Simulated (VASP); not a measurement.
Wanted: the native input for a VASP 6.6.1 run.

```yaml
Task: single point
Functional: PBEsol
Potentials_or_basis: VASP PAW PBE potentials, release 64 (Zr_sv, Hg)
Cutoff: 520 eV
k_mesh: 16 × 16 × 12
Occupations: gaussian, width 0.15 eV
Spin: no spin polarisation
Dipole_correction: no
Further_INCAR_settings: ALGO = Fast; EDIFF = 1e-06; NBANDS = 19
```

The structure of ZrHg lies in POSCAR:

```
ZrHg
1.0
    3.1470000000      0.0000000000      0.0000000000
    0.0000000000      3.1470000000      0.0000000000
    0.0000000000      0.0000000000      4.1700000000
Zr Hg
1 1
Direct
    0.5000000000      0.5000000000      0.5000000000
    0.0000000000      0.0000000000      0.0000000000
```

The input as run:

INCAR

```
PREC = Accurate
ENCUT = 520
EDIFF = 1E-6
ISMEAR = 0
SIGMA = 0.15
LREAL = F
LASPH = T
NELM = 100
ALGO = Fast
ISIF = 2
LWAVE = F
LCHARG = F
GGA = PS
NBANDS = 19
```

KPOINTS

```
regular mesh
0
Gamma
  16 16 12
```

Potentials or basis: VASP PAW PBE potentials, release 64 (Zr_sv, Hg).

Launch:

```sh
$ cat potpaw_PBE.64/Zr_sv/POTCAR potpaw_PBE.64/Hg/POTCAR > POTCAR
$ mpirun -np 1 vasp_std > vasp.out
```

Results of the run:

```json
{
  "Pressure": "-0.3 GPa",
  "Band gap on the k mesh": "none (metal or under the smearing width)"
}
```

Caveat: the PAW data sets were made with another functional, which shifts forces and pressure a little.

Wall time 2.1 min on 1 thread of AMD EPYC 9R45 96-Core Processor (Zen 5), with other jobs on the host, peak memory 0.33 GiB.
